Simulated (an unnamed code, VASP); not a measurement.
# HCl: VASP beside the unnamed code

One calculation is typed for both programs; each brings its own data sets and cutoff. How far apart do they land? The cell comes out of the VASP series on this material, whose earlier steps may have relaxed, scaled or displaced it; both programs get it as it stands.

Method: plane waves, with VASP 6.6.1 beside it; band structure at PBEsol, spin-orbit coupling, single point at PBEsol, spin-orbit coupling and band structure at PBEsol, in the unnamed code.

### 1. Starting point

The structure is orthorhombic, space group Imm2 (No. 44). The conventional cell has a = 4.251 Å, b = 5.748 Å, c = 4.344 Å, α = 90.00°, β = 90.00°, γ = 90.00°. H has 1 Cl at 1.29 Å nearest. Nearest to Cl lie 1 H at 1.29 Å. Farther neighbours and most contacts between anions are not listed.

### 2. The unnamed code: band structure, PBEsol, spin-orbit coupling

The unnamed code runs on its fully relativistic PAW (standard-fr) files.

The same path points are solved in both programs, so levels can be compared one by one.

input.yaml reads:

```yaml
crystal:
  lattice:
    - [-2.125369, 2.874181, 2.171904]
    - [2.125369, -2.874181, 2.171904]
    - [2.125369, 2.874181, -2.171904]
  atoms:
    - { symbol: H, position: [0.685437448, 0.685437448, 0.0] }
    - { symbol: Cl, position: [0.982562552, 0.982562552, 0.0] }
hamiltonian:
  xc: pbesol
  pseudopotentials: { kind: paw_fr }
magnetization:
  noncollinear: true
  spin_orbit: true
kpoints:
  mp_grid: { grid: [10, 10, 10] }
  band_path:
    path:
      - [0.0, 0.0, 0.0]
      - [0.18046, -0.18046, -0.18046]
      - [0.36092, -0.36092, -0.36092]
      - [0.35096, -0.42245, -0.35096]
      - [0.30091, -0.4725, -0.30091]
      - [0.22357, -0.49516, -0.22357]
      - [0.09315, -0.49798, -0.09315]
      - [-0.01667, -0.48333, -0.01667]
      - [-0.15, -0.35, -0.15]
      - [-0.25, -0.25, -0.25]
      - [-0.13333, -0.13333, -0.36667]
      - [-0.01667, -0.01667, -0.48333]
      - [-0.1289, 0.1289, -0.53777]
      - [-0.30936, 0.30936, -0.59064]
      - [-0.40936, 0.40936, -0.59064]
      - [-0.46979, 0.46979, -0.53021]
      - [-0.43333, 0.43333, -0.43333]
      - [-0.2, 0.2, -0.2]
      - [0.0, 0.0, 0.0]
      - [-0.18329, -0.18329, 0.18329]
      - [-0.36657, -0.36657, 0.36657]
      - [-0.4285, -0.26184, 0.26184]
      - [-0.4857, -0.05237, 0.05237]
      - [-0.43333, -0.06667, -0.06667]
      - [-0.31667, -0.18333, -0.18333]
      - [-0.29457, -0.49095, 0.29457]
      - [-0.34744, -0.43807, 0.34744]
      - [-0.60724, 0.39276, -0.39276]
      - [-0.5572, 0.4428, -0.4428]
      - [-0.5, 0.5, -0.5]
    npoints: 1
scf:
  occupations: { method: gaussian, width: 0.02 }
  n_extra_bands: 14
output:
  forces: true
  stress: true
  eigenvalues: true
```

Launch:

```
dft run input.yaml --threads 2 --pin off --max-ram 4608MiB --backend cpu --events-out ev --progress --plain --runs-dir out
```

Numbers of over 12 decimals in the logs are rounded to 6 here.

Log:

```text
scf.n_extra_bands = 14 over 8 filled bands (N_el = 8.0): the run solves 22 bands
Engine: dft, aarch64-unknown-linux-gnu
Pseudopotentials: kind: paw_fr
Pseudopotential: H, paw_fr, valence charge 1, recommended cutoff 420 eV (normal), H.paw#standard-fr
Pseudopotential: Cl, paw_fr, valence charge 7, recommended cutoff 420 eV (normal), Cl.paw#standard-fr
Functional definition: PBEsol
  exchange = pbesol_x
  correlation = pbesol_c
non-collinear run that drives no moment, with spin-orbit: no starting moment large enough to seed its density (crystal.atoms[].spin), no starting occupations that ask for one, no magnetisation constraint and no magnetic field, so the semilocal B_xc is pinned to zero
Crystal: 2 atoms, lattice volume = 53.070 Å³
Basis set: ecut = 420 eV, 1013 PW (Γ), exchange–correlation on 60×60×60 points (8 copies of the dense FFT grid, shifted against one another)
Bands: 22, of which v1, the nominal top of the filled ones, is band 8 counted from 1 (7 counted from 0)
Symmetry: 4 space group operations + 4 with time reversal
Magnetic group: BNS 44.230 (UNI 328), of the structure as read, at distance tolerance 3.8e-5 Å
k-points: 171 of 1000 (time reversal used)
Projection manifold: j_resolved (fully-relativistic pseudo-atomic orbitals)
Non-local potential: H, projectors of the file, l = 0: 2, l = 1: 2
Non-local potential: Cl, projectors of the file, l = 0: 2, l = 1: 4, l = 2: 4
PAW form: soft (Blöchl's): semilocal exchange-correlation on the pseudo side does not see the compensation charge
PAW frozen core: Cl, regenerated for the run's functional, and the local potential with it (the file was generated under x = pbe(κ = 0.804, μ = 0.219515), c = pbe(β = 0.066725))
PAW one-centre angular grid: H, 110 points (default); XC on 64 Gauss nodes
PAW one-centre angular grid: Cl, 110 points (default); XC on 64 Gauss nodes
Initial density: superposition of atomic densities (chi_scale 0.1, normalization cell, long waves kept (reshape's long-wave potential 0.03 eV rms))
Initial wavefunctions: pseudopotential atomic-orbital guess
Functional: x = pbesol(κ = 0.804, μ = 0.123457), c = pbesol(β = 0.046)
SCF iter   1: F=—  HF=-1077.471032 eV  |F-HF|=—  |Δ(HF+E_count)|=         —  Δρ=3.66e-2  dr2=5.61e-1  dr2_m=0.00e0 (ungated)  ethr=3.10e-3  |M|=0.00e0 ∫|m|=0.00e0 μB  |m|>n=0.0e0 m-floor=0.0e0 τ_xc=0.0e0  β_m=0.30  ⟨swp⟩=6.7  Hψ=21423  notcnv=0  defer=327
preconditioner: auto → none  [insulator: Δε(μ)=5.387 eV  Ē_g=16.880 eV  σ=0.020 eV  W_gap=1.00  n_scr=8 (ndim 8)  ℏωp=14.4 eV  f_vac=0.090  D(μ)=0.00/eV (n_scr^D=0)  ε∞_Penn≈1.7]
SCF iter   2: F=—  HF=-1077.351239 eV  |F-HF|=—  |Δ(HF+E_count)|=   1.20e-1  Δρ=2.31e-2  dr2=1.76e-1  dr2_m=0.00e0 (ungated)  ethr=3.10e-3  |M|=0.00e0 ∫|m|=0.00e0 μB  |m|>n=0.0e0 m-floor=0.0e0 τ_xc=0.0e0  β_m=0.48  ⟨swp⟩=2.0  Hψ=5984  notcnv=0  defer=1187
SCF iter   3: F=—  HF=-1077.315206 eV  |F-HF|=—  |Δ(HF+E_count)|=   3.60e-2  Δρ=4.70e-3  dr2=6.85e-3  dr2_m=0.00e0 (ungated)  ethr=2.20e-3  |M|=0.00e0 ∫|m|=0.00e0 μB  |m|>n=0.0e0 m-floor=0.0e0 τ_xc=0.0e0  β_m=0.58  ⟨swp⟩=3.0  Hψ=4498  notcnv=0  defer=1330
SCF iter   4: F=—  HF=-1077.315380 eV  |F-HF|=—  |Δ(HF+E_count)|=   1.74e-4  Δρ=9.90e-4  dr2=4.64e-4  dr2_m=0.00e0 (ungated)  ethr=8.56e-5  |M|=0.00e0 ∫|m|=0.00e0 μB  |m|>n=0.0e0 m-floor=0.0e0 τ_xc=0.0e0  β_m=0.53  ⟨swp⟩=2.9  Hψ=4744  notcnv=0  defer=1342
SCF iter   5: F=—  HF=-1077.315298 eV  |F-HF|=—  |Δ(HF+E_count)|=   8.18e-5  Δρ=2.63e-4  dr2=2.44e-5  dr2_m=0.00e0 (ungated)  ethr=5.80e-6  |M|=0.00e0 ∫|m|=0.00e0 μB  |m|>n=0.0e0 m-floor=0.0e0 τ_xc=0.0e0  β_m=0.67  ⟨swp⟩=2.3  Hψ=3533  notcnv=0  defer=1342
SCF iter   6: F=—  HF=-1077.315309 eV  |F-HF|=—  |Δ(HF+E_count)|=   1.07e-5  Δρ=4.53e-5  dr2=1.05e-6  dr2_m=0.00e0 (ungated)  ethr=3.05e-7  |M|=0.00e0 ∫|m|=0.00e0 μB  |m|>n=0.0e0 m-floor=0.0e0 τ_xc=0.0e0  β_m=0.71  ⟨swp⟩=2.1  Hψ=5158  notcnv=0  defer=1342
SCF iter   7: F=-1077.315309 eV  HF=-1077.315309 eV  |F-HF|=5.56e-9  |Δ(HF+E_count)|=   2.00e-7  Δρ=5.01e-6  dr2=5.49e-9  dr2_m=0.00e0 (ungated)  ethr=1.25e-9  |M|=0.00e0 ∫|m|=0.00e0 μB  |m|>n=0.0e0 m-floor=0.0e0 τ_xc=0.0e0  ⟨swp⟩=10.2  Hψ=22362  notcnv=0
SCF 1 converged in 7 iterations: F = -1077.315309 eV  dr2 = 5.49e-9
  greatest PAW one-centre occupation: 0.905 electrons in one spin orbital (limit 2), on the Cl atom at site 1 (counted from 0), in its partial waves of l = 0
NSCF: frozen V_eff on 30 k-points
SCF converged after 7 iterations
Magnetization: |M| = 0.0000 μB,  M = (+0.0000, +0.0000, +0.0000) μB
Absolute magnetization: 0.0000 μB (∫|m|)
  site 0: m = (+0.0000, +0.0000, +0.0000) μB, |m| = 0.0000 μB  (R = 0.53 Å)
  site 1: m = (+0.0000, +0.0000, +0.0000) μB, |m| = 0.0000 μB  (R = 0.53 Å)
Free energy (F): -1077.315309 eV
Harris-Foulkes:  -1077.315309 eV  (|F-HF|=5.56e-9)
Internal energy: -1077.315309 eV  (E = F + TS)
E sigma→0 (E₀):  -1077.315309 eV
Fermi energy:    -0.696465 eV
--- Per-component energies (eV) ---
  E_band       = -63.111464
  E_kinetic    = 172.501191
  E_local      = -373.237670  (includes V_loc(G=0)·N_el)
  E_nonlocal   = 30.667367
  E_hartree    = 117.869807
  E_xc         = -113.331626
  E_vxc        = -130.815248  (∫ρ·V_xc dr)
  E_paw        = -642.350083  (= ΣΔE_a)
  E_vpaw       = 2.034051  (= ΣTr[D̂ρ^β])
  E_aug_tail   = -0.001031  (compensation charges beyond the density's cutoff)
  E_ewald      = -269.511839
  E_core_change = 0.078575  (= ΣΔE_core)
  E_smearing   = -0.000000  (= −TS)
  E_closure    = -0.000000  (closes the sum)
  Σ components = -1077.315309   (vs F -1077.315309, Δ=0.00e0)
--- Forces (eV/Å), atoms counted from 1 ---
  atom   1  H     -0.00000000     0.00000000    -0.07611567
  atom   2  Cl    -0.00000000     0.00000000     0.07614932
  max |Σ_I F_I| component: 3.37e-5 eV/Å
--- Stress (GPa, compression-positive) ---
       -0.081909       0.000000       0.000000
        0.000000      -0.359836       0.000000
        0.000000       0.000000       0.500631
  P = ⅓ Tr σ = 0.0196 GPa (0.196 kbar)
--- Band table (eV; the first three rows and the last of 171) ---
  k-point 0: bands = [... 4 lower, -3.2981, -3.2981, -3.2108, -3.2108, 1.8179, 1.8179, 5.4466, 5.4466, ... 10 higher]
  k-point 1: bands = [... 4 lower, -3.3923, -3.3905, -3.2502, -3.2497, 1.9497, 1.9579, 5.4747, 5.4831, ... 10 higher]
  k-point 2: bands = [... 4 lower, -3.6777, -3.6756, -3.2831, -3.2819, 2.2316, 2.2451, 5.6327, 5.6477, ... 10 higher]
  k-point 170: bands = [... 4 lower, -4.2188, -4.2188, -3.6421, -3.6421, 2.2671, 2.2671, 6.0368, 6.0368, ... 10 higher]
```

Elapsed: 38 s, on 2 threads of Arm Neoverse N1, shared host; peak memory 0.64 GiB.

In the SCF lines HF is the Harris–Foulkes energy and dr2 the Hartree energy of the density residual, in eV; the loop may stop once dr2 is under the threshold and the program's other checks hold. Hψ counts applications of the Hamiltonian.

### 3. VASP: band structure, PBEsol, spin-orbit coupling

The same cell, functional, mesh and smearing now go to VASP, with its own data sets and cutoff.

Lines of VASP's logs that name or quote its potential files are left out.

INCAR reads:

```
SYSTEM = HCl
PREC = Accurate
ENCUT = 400
EDIFF = 1E-06
NELM = 100
ISMEAR = 0
SIGMA = 0.02
LREAL = .FALSE.
ALGO = Normal
GGA = PS
LNONCOLLINEAR = .TRUE.
MAGMOM = 0 0 0 0 0 0
NBANDS = 20
GGA_COMPAT = .FALSE.
LASPH = .TRUE.
LSORBIT = .TRUE.
LORBIT = 11
LWAVE = .FALSE.
LCHARG = .FALSE.
KPAR = 4
ISIF = 2
```

POSCAR reads:

```
HCl
1.0
   -2.1253690000      2.8741810000      2.1719040000
    2.1253690000     -2.8741810000      2.1719040000
    2.1253690000      2.8741810000     -2.1719040000
H Cl
1 1
Direct
    0.6854374480      0.6854374480      0.0000000000
    0.9825625520      0.9825625520      0.0000000000
```

KPOINTS reads:

```
Automatic mesh
0
Gamma
10 10 10
0 0 0
```

KPOINTS_OPT reads:

```
Line mode
16
Line-mode
Reciprocal
  0.00000000   0.00000000   0.00000000 GAMMA
  0.38670376  -0.38670376  -0.38670376 X

  0.38670376  -0.38670376  -0.38670376 X
  0.27945932  -0.49394820  -0.27945932 L

  0.27945932  -0.49394820  -0.27945932 L
  0.00000000  -0.50000000   0.00000000 T

  0.00000000  -0.50000000   0.00000000 T
 -0.25000000  -0.25000000  -0.25000000 W

 -0.25000000  -0.25000000  -0.25000000 W
  0.00000000   0.00000000  -0.50000000 R

  0.00000000   0.00000000  -0.50000000 R
 -0.38670376   0.38670376  -0.61329624 X1

 -0.38670376   0.38670376  -0.61329624 X1
 -0.50000000   0.50000000  -0.50000000 Z

 -0.50000000   0.50000000  -0.50000000 Z
  0.00000000   0.00000000   0.00000000 GAMMA

  0.00000000   0.00000000   0.00000000 GAMMA
 -0.39275556  -0.39275556   0.39275556 Y

 -0.39275556  -0.39275556   0.39275556 Y
 -0.50000000   0.00000000   0.00000000 S

 -0.50000000   0.00000000   0.00000000 S
 -0.25000000  -0.25000000  -0.25000000 W

 -0.27945932  -0.50605180   0.27945932 L1
 -0.39275556  -0.39275556   0.39275556 Y

 -0.60724444   0.39275556  -0.39275556 Y1
 -0.50000000   0.50000000  -0.50000000 Z
```

PAW data sets: H and Cl (PBE family, release 64).

Launch:

```
mpirun -np 4 vasp_ncl
```

Log:

```text
[banner, memory and clock lines left out]
running    4 mpi-ranks, on    1 nodes
 distrk:  each k-point on    1 cores,    4 groups
 distr:  one band on    1 cores,    1 groups

 POSCAR found type information on POSCAR H Cl
 POSCAR found :  2 types and       2 ions
|                                                                             |
|               ----> ADVICE to this user running VASP <----                  |
|                                                                             |
|     You enforced a specific xc type in the INCAR file but a different       |
|     [... a line on the potential file left out ...]
|     I HOPE YOU KNOW WHAT YOU ARE DOING!                                     |
|                                                                             |

 LDA part: xc-table for (Slater+PW92), standard interpolation
 POSCAR, INCAR and KPOINTS ok, starting setup
 FFT: planning ... GRIDC
 FFT: planning ... GRID_SOFT
 FFT: planning ... GRID
 WAVECAR not read
 entering main loop
       N       E                     dE             d eps       ncg     rms          rms(c)
DAV:   1     0.335420574735E+02    0.33542E+02   -0.24496E+03 12200   0.505E+02
DAV:   2    -0.312045432072E+01   -0.36663E+02   -0.34155E+02 16488   0.120E+02
DAV:   3    -0.629331732687E+01   -0.31729E+01   -0.31517E+01 15004   0.363E+01
DAV:   4    -0.632758572091E+01   -0.34268E-01   -0.34255E-01 15072   0.444E+00
DAV:   5    -0.632813761139E+01   -0.55189E-03   -0.55187E-03 15336   0.582E-01    0.738E+00
DAV:   6    -0.619122705426E+01    0.13691E+00   -0.11960E-01 14076   0.224E+00    0.414E+00
DAV:   7    -0.616545346383E+01    0.25774E-01   -0.82725E-02 14280   0.187E+00    0.122E+00
DAV:   8    -0.616653709313E+01   -0.10836E-02   -0.61020E-03 13772   0.563E-01    0.538E-01
DAV:   9    -0.616702948086E+01   -0.49239E-03   -0.83545E-04 14236   0.210E-01    0.174E-01
DAV:  10    -0.616710727774E+01   -0.77797E-04   -0.10812E-04 14184   0.824E-02    0.997E-02
DAV:  11    -0.616727253317E+01   -0.16526E-03   -0.98747E-05 13504   0.751E-02    0.189E-02
DAV:  12    -0.616728076052E+01   -0.82274E-05   -0.56143E-06 15040   0.189E-02    0.222E-02
DAV:  13    -0.616728219336E+01   -0.14328E-05   -0.82887E-07 13452   0.679E-03    0.106E-02
DAV:  14    -0.616728272906E+01   -0.53570E-06   -0.35534E-07 11588   0.426E-03
   1 F= -.61672827E+01 E0= -.61672827E+01  d E =-.332052E-18  mag=    -0.0000     0.0000     0.0000
 Start KPOINTS_OPT (optional k-point list driver)
k-point batch [1-208\208]
       N       E                     dE             ncg
DAV:   1    -0.627864387287E+04   -0.48597E+05     8320
DAV:   2    -0.133946554011E+05   -0.71160E+04    11204
DAV:   3    -0.139871710961E+05   -0.59252E+03    10220
DAV:   4    -0.139934045766E+05   -0.62335E+01    10592
DAV:   5    -0.139935089386E+05   -0.10436E+00    10536
DAV:   6    -0.139935113224E+05   -0.23838E-02    10800
DAV:   7    -0.139935113829E+05   -0.60479E-04    10544
DAV:   8    -0.139935113843E+05   -0.13659E-05     7024
DAV:   9    -0.139935113845E+05   -0.21068E-06     6476
```

OUTCAR, selected parts (step 3):

```text
ion  position               nearest neighbor table
   1  0.685  0.685  0.000-   2 1.29
   2  0.983  0.983  0.000-   1 1.29

  LATTYP: Found a body centered orthorhombic cell.
 ALAT       =     4.2507380000
 B/A-ratio  =     1.0218950215
 C/A-ratio  =     1.3523209382

 Subroutine GETGRP returns: Found  4 space group operations
 (whereof  4 operations were pure point group operations)

The static configuration has the point symmetry C_2v.

 Found    305 irreducible k-points:

   k-points           NKPTS =    305   k-points in BZ     NKDIM =    305   number of bands    NBANDS=     20

   dimension x,y,z NGX =    28 NGY =   28 NGZ =   28
   dimension x,y,z NGXF=    56 NGYF=   56 NGZF=   56

   ENCUT  =  400.0 eV  29.40 Ry    5.42 a.u.   6.82  6.82  6.82*2*pi/ulx,y,z

   NELECT =       8.0000    total number of electrons

 k-points in reciprocal lattice and weights: Automatic mesh
   0.00000000  0.00000000  0.00000000       0.001
   0.10000000  0.00000000 -0.00000000       0.002
  -0.10000000 -0.00000000  0.00000000       0.002
   0.20000000  0.00000000 -0.00000000       0.002
  -0.20000000 -0.00000000  0.00000000       0.002
   0.30000000  0.00000000 -0.00000000       0.002
  -0.30000000 -0.00000000  0.00000000       0.002
   0.40000000  0.00000000 -0.00000000       0.002
  -0.40000000 -0.00000000  0.00000000       0.002
[...]
0.40000000  0.40000000 -0.40000000       0.001
   0.50000000  0.50000000  0.50000000       0.001

 average (electrostatic) potential at core
       1 -40.2913       2 -97.4247

 E-fermi :  -3.7153

 k-point     1 :       0.0000    0.0000    0.0000
  band No.  band energies     occupation
    ...
      4      -7.5737      1.00000
      5      -3.9135      1.00000
      6      -3.9135      1.00000
      7      -3.8270      1.00000
      8      -3.8270      1.00000
      9       1.2298      0.00000
     10       1.2298      0.00000
     11       4.9123      0.00000
     12       4.9123      0.00000
     13       7.9854      0.00000
    ...

 k-point     2 :       0.1000    0.0000   -0.0000
  band No.  band energies     occupation
    ...
      4      -7.6466      1.00000
      5      -3.9521      1.00000
      6      -3.9503      1.00000
      7      -3.8543      1.00000
      8      -3.8540      1.00000
      9       1.4738      0.00000
     10       1.4791      0.00000
     11       4.9452      0.00000
     12       4.9486      0.00000
     13       7.8041      0.00000
    ...

 k-point     3 :      -0.1000   -0.0000    0.0000
  band No.  band energies     occupation
    ...
      4      -7.6466      1.00000
      5      -3.9521      1.00000
      6      -3.9503      1.00000
      7      -3.8543      1.00000
      8      -3.8540      1.00000
      9       1.4738      0.00000
     10       1.4791      0.00000
     11       4.9452      0.00000
     12       4.9486      0.00000
     13       7.8041      0.00000
    ...

  Total       -0.0892715     -0.1798499      0.0054786      0.0000000      0.0000000      0.0000000
  in kB       -2.6950963     -5.4296482      0.1653998      0.0000000      0.0000000      0.0000000
  external PRESSURE =      -2.6531149 kB  Pullay stress =       0.0000000 kB

  energy-cutoff  :      400.00
  volume of cell :       53.07
      direct lattice vectors                 reciprocal lattice vectors
    -2.125369000  2.874181000  2.171904000     0.000000000  0.173962600  0.230212753
     2.125369000 -2.874181000  2.171904000     0.235253267  0.000000000  0.230212753
     2.125369000  2.874181000 -2.171904000     0.235253267  0.173962600  0.000000000

 POSITION                                       TOTAL-FORCE (eV/Angst)
 -----------------------------------------------------------------------------------
      0.00000      0.00000      2.97741        -0.000000      0.000000     -0.005501
      0.00000      0.00000      4.26806         0.000000     -0.000000      0.005501
 -----------------------------------------------------------------------------------
    total drift:                               -0.000002     -0.000002     -0.000365

  FREE ENERGIE OF THE ION-ELECTRON SYSTEM (eV)
  ---------------------------------------------------
  free  energy   TOTEN  =        -6.1672827291 eV

  energy  without entropy=       -6.1672827291  energy(sigma->0) =       -6.16728273

 Spin-Orbit-Coupling matrix elements
 Ion:    1  E_soc:      0.0000001
 Ion:    2  E_soc:     -0.0029380

 total charge
# of ion       s       p       d       tot
------------------------------------------
    1        0.531   0.049   0.000   0.580
    2        1.587   3.541   0.000   5.128
--------------------------------------------------
tot          2.117   3.590   0.000   5.708

 magnetization (x)
# of ion       s       p       d       tot
------------------------------------------
    1        0.000   0.000   0.000   0.000
    2        0.000   0.000   0.000   0.000
--------------------------------------------------
tot          0.000   0.000   0.000   0.000

 magnetization (y)
# of ion       s       p       d       tot
------------------------------------------
    1       -0.000   0.000   0.000  -0.000
    2       -0.000   0.000   0.000  -0.000
--------------------------------------------------
tot         -0.000   0.000   0.000  -0.000

 magnetization (z)
# of ion       s       p       d       tot
------------------------------------------
    1        0.000   0.000   0.000   0.000
    2        0.000   0.000   0.000   0.000
--------------------------------------------------
tot          0.000   0.000   0.000   0.000

[... 3 further parts left out ...]
```

The run ends at a pressure of -0.27 GPa, with forces up to 0.0055 eV/Å.

(Part 1 of 2 ends here.)

[Lines on the potential files, build, host, timing and source positions are cut from VASP's logs without a mark.]

[Logs are printed without paths, hosts, clocks, repeated set-up lines and the standing remarks that a program may print on its own settings, such as how far it seeks lower states.]

[Hosts, paths, dates, database ids (printed as entryN), source tags and the programs' standing remarks are cut or masked in the printed files.]
